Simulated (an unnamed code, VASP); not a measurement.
# SiS2 (Ibam) in two plane-wave programs, part 2 of 2

Wanted: the spread between two codes on one cell, functional and k mesh. The cell is taken from a series of runs on this material, whose earlier steps may have relaxed, scaled, displaced or heated it; both programs get it as it stands.

VASP 6.6.1 and the unnamed code.

So far: Starting point; the unnamed code: single point, PBE0 form with 10 % exact exchange; VASP: single point, PBE0 form with 10 % exact exchange.

## (3) VASP: single point, PBE0 form with 10 % exact exchange (continued)

Level of this step: PBE0 form with an exact-exchange share of 0.1; plane waves and PAW (Si, S) (VASP).

Numbers of over 12 decimals in the logs are rounded to 6 here.

From OUTCAR (step 3):

```text
ion  position               nearest neighbor table
   1  0.750  0.750  0.000-   5 2.15   6 2.15   3 2.15   4 2.15   2 2.80   2 2.80
   2  0.250  0.250  0.000-   5 2.15   6 2.15   3 2.15   4 2.15   1 2.80   1 2.80
   3  0.896  0.820  0.716-   1 2.15   2 2.15
   4  0.104  0.180  0.284-   1 2.15   2 2.15
   5  0.604  0.320  0.924-   1 2.15   2 2.15
   6  0.396  0.680  0.076-   1 2.15   2 2.15

  LATTYP: Found a body centered orthorhombic cell.
 ALAT       =     5.5925144000
 B/A-ratio  =     1.1464089784
 C/A-ratio  =     1.9813042663

 Subroutine GETGRP returns: Found  8 space group operations
 (whereof  4 operations were pure point group operations)

The static configuration has the point symmetry C_2h.
 The point group associated with its full space group is D_2h.

 Found      8 irreducible k-points:

   k-points           NKPTS =      8   k-points in BZ     NKDIM =     12   number of bands    NBANDS=     22

   dimension x,y,z NGX =    48 NGY =   48 NGZ =   48
   dimension x,y,z NGXF=    96 NGYF=   96 NGZF=   96

   ENCUT  =  400.0 eV  29.40 Ry    5.42 a.u.  11.39 11.39 11.39*2*pi/ulx,y,z

   NELECT =      32.0000    total number of electrons

 k-points in reciprocal lattice and weights: Automatic mesh
   0.00000000  0.00000000  0.00000000       0.083
   0.50000000  0.00000000 -0.00000000       0.083
   0.00000000  0.33333333  0.00000000       0.167
   0.50000000  0.33333333 -0.00000000       0.167
  -0.00000000  0.00000000  0.50000000       0.083
   0.50000000  0.00000000  0.50000000       0.083
  -0.00000000  0.33333333  0.50000000       0.167
   0.50000000  0.33333333  0.50000000       0.167

  exchange ACFDT corr.  =         0.00000000  see jH, gK, PRB 81, 115126

 average (electrostatic) potential at core
       1 -87.9785       2 -87.9785       3 -89.0092       4 -89.0092       5 -89.0101
       6 -89.0101

 E-fermi :  -0.3113

 k-point     1 :       0.0000    0.0000    0.0000
  band No.  band energies     occupation
    ...
     12      -2.2109      2.00000
     13      -2.1810      2.00000
     14      -1.6266      2.00000
     15      -1.5764      2.00000
     16      -0.6673      2.00000
     17       4.1404      0.00000
     18       4.2885      0.00000
     19       4.3843      0.00000
     20       5.3314      0.00000
     21       5.9886      0.00000
    ...

 k-point     2 :       0.5000    0.0000   -0.0000
  band No.  band energies     occupation
    ...
     12      -2.3377      2.00000
     13      -1.5364      2.00000
     14      -1.5359      2.00000
     15      -1.2177      2.00000
     16      -1.2172      2.00000
     17       3.6390      0.00000
     18       3.6397      0.00000
     19       5.1296      0.00000
     20       5.1297      0.00000
     21       6.1146      0.00000
    ...

 k-point     3 :       0.0000    0.3333    0.0000
  band No.  band energies     occupation
    ...
     12      -2.3712      2.00000
     13      -1.7285      2.00000
     14      -1.4804      2.00000
     15      -1.4624      2.00000
     16      -1.0275      2.00000
     17       3.7092      0.00000
     18       4.1501      0.00000
     19       4.9778      0.00000
     20       5.1036      0.00000
     21       5.7636      0.00000
    ...

  Total       -0.8890379     -0.8750434     -1.1623455      0.0000000      0.0000000      0.0000000
  in kB       -7.1704891     -7.0576168     -9.3748372      0.0000000      0.0000000      0.0000000
  external PRESSURE =      -7.8676477 kB  Pullay stress =       0.0000000 kB

  energy-cutoff  :      400.00
  volume of cell :      198.65
      direct lattice vectors                 reciprocal lattice vectors
    -3.205654360  5.540236320  2.796257200     0.000000000  0.090248858  0.178810447
     3.205654360 -5.540236320  2.796257200     0.155974395  0.000000000  0.178810447
     3.205654360  5.540236320 -2.796257200     0.155974395  0.090248858  0.000000000

 POSITION                                       TOTAL-FORCE (eV/Angst)
 -----------------------------------------------------------------------------------
      0.00000      0.00000      4.19439         0.000000      0.000000      0.000000
      0.00000      0.00000      1.39813         0.000000     -0.000000      0.000000
      2.04957      4.38825      2.79626         0.173034      0.172372     -0.000000
      1.15609      1.15199      0.00000        -0.173034     -0.172372      0.000000
      2.04957      6.69223      0.00000         0.173034     -0.172372     -0.000000
      1.15609     -1.15199      2.79626        -0.173034      0.172372      0.000000
 -----------------------------------------------------------------------------------
    total drift:                               -0.000000     -0.000000     -0.000000

  FREE ENERGIE OF THE ION-ELECTRON SYSTEM (eV)
  ---------------------------------------------------
  free  energy   TOTEN  =       -35.3177164023 eV

  energy  without entropy=      -35.3177164023  energy(sigma->0) =      -35.31771640

 total charge
# of ion       s       p       d       tot
------------------------------------------
    1        0.703   0.857   0.000   1.560
    2        0.703   0.857   0.000   1.560
    3        1.348   2.408   0.000   3.757
    4        1.348   2.408   0.000   3.757
    5        1.348   2.408   0.000   3.757
    6        1.348   2.408   0.000   3.757
--------------------------------------------------
tot          6.801  11.347   0.000  18.147

[... 3 further parts left out ...]
```

The k-mesh is coarse for unscreened exact exchange, which converges slowly with it.

## (4) Comparison

Known differences besides the potentials themselves: exact exchange at q = 0 is treated differently, which shows on coarse meshes; VASP keeps PBE cores, the unnamed code makes them for the functional; the cutoff is 420 eV in the unnamed code and 400 eV in VASP; VASP takes a coarser grid for exact exchange (PRECFOCK = Fast). Total energies have different zeros and are not compared.

The two programs side by side:

| quantity | unnamed code | VASP | difference |
| --- | --- | --- | --- |
| gap on the k mesh (eV) | 4.038 | 4.058 | -0.020 |

Forces (eV/Å; atoms numbered as in POSCAR):

```
atom        unnamed x, y, z           VASP x, y, z
 Si1   0.001, -0.002, 0.001    0.000, 0.000, 0.000
 Si2  -0.001, 0.002, -0.001    0.000, 0.000, 0.000
  S3   0.138, 0.138, -0.002    0.173, 0.172, 0.000
  S4  -0.138, -0.138, 0.002  -0.173, -0.172, 0.000
  S5  0.138, -0.137, -0.005   0.173, -0.172, 0.000
  S6   -0.138, 0.137, 0.005   -0.173, 0.172, 0.000
```

The forces differ by 23 meV/Å r.m.s., which is 20.2 % of the r.m.s. force of 0.115 eV/Å (both taken over all components). A gap on the mesh is an upper bound, since the band edges may lie between its points.

## (5) Results

| Item | Value |
| --- | --- |
| r.m.s. force difference (single point, PBE0 form with 10 % exact exchange) | 23 meV/Å |

What this shows: The r.m.s. force difference is 23 meV/Å (single point, PBE0 form with 10 % exact exchange), beyond the 12 meV/Å picked in this series as the mark of a large difference. What causes the difference of the single point, PBE0 form with 10 % exact exchange pair stays open here. How closely two codes agree says nothing of how well the functional describes the real material.

Wall times of the underlying runs (SiS2, 6 atoms, k-mesh 2×3×2), on shared hosts:

| program | run | level | cutoff | hardware | wall time |
| --- | --- | --- | --- | --- | --- |
| VASP | SCF | PBE0 | 400 eV | 8 MPI ranks of Intel Xeon 6975P-C (Granite Rapids) | not given |
| unnamed code | SCF and bands | PBE0-type hybrid | 420 eV | 8 threads of Arm Neoverse V2 | 12 min |

[Lines on the potential files, build, host, timing and source positions are cut from VASP's logs without a mark.]

[Logs are printed without paths, hosts, clocks, repeated set-up lines and the standing remarks that a program may print on its own settings, such as how far it seeks lower states.]

[Hosts, paths, dates, database ids (printed as entryN), source tags and the programs' standing remarks are cut or masked in the printed files.]

[VASP runs that did not converge can be left out without a line of their own.]
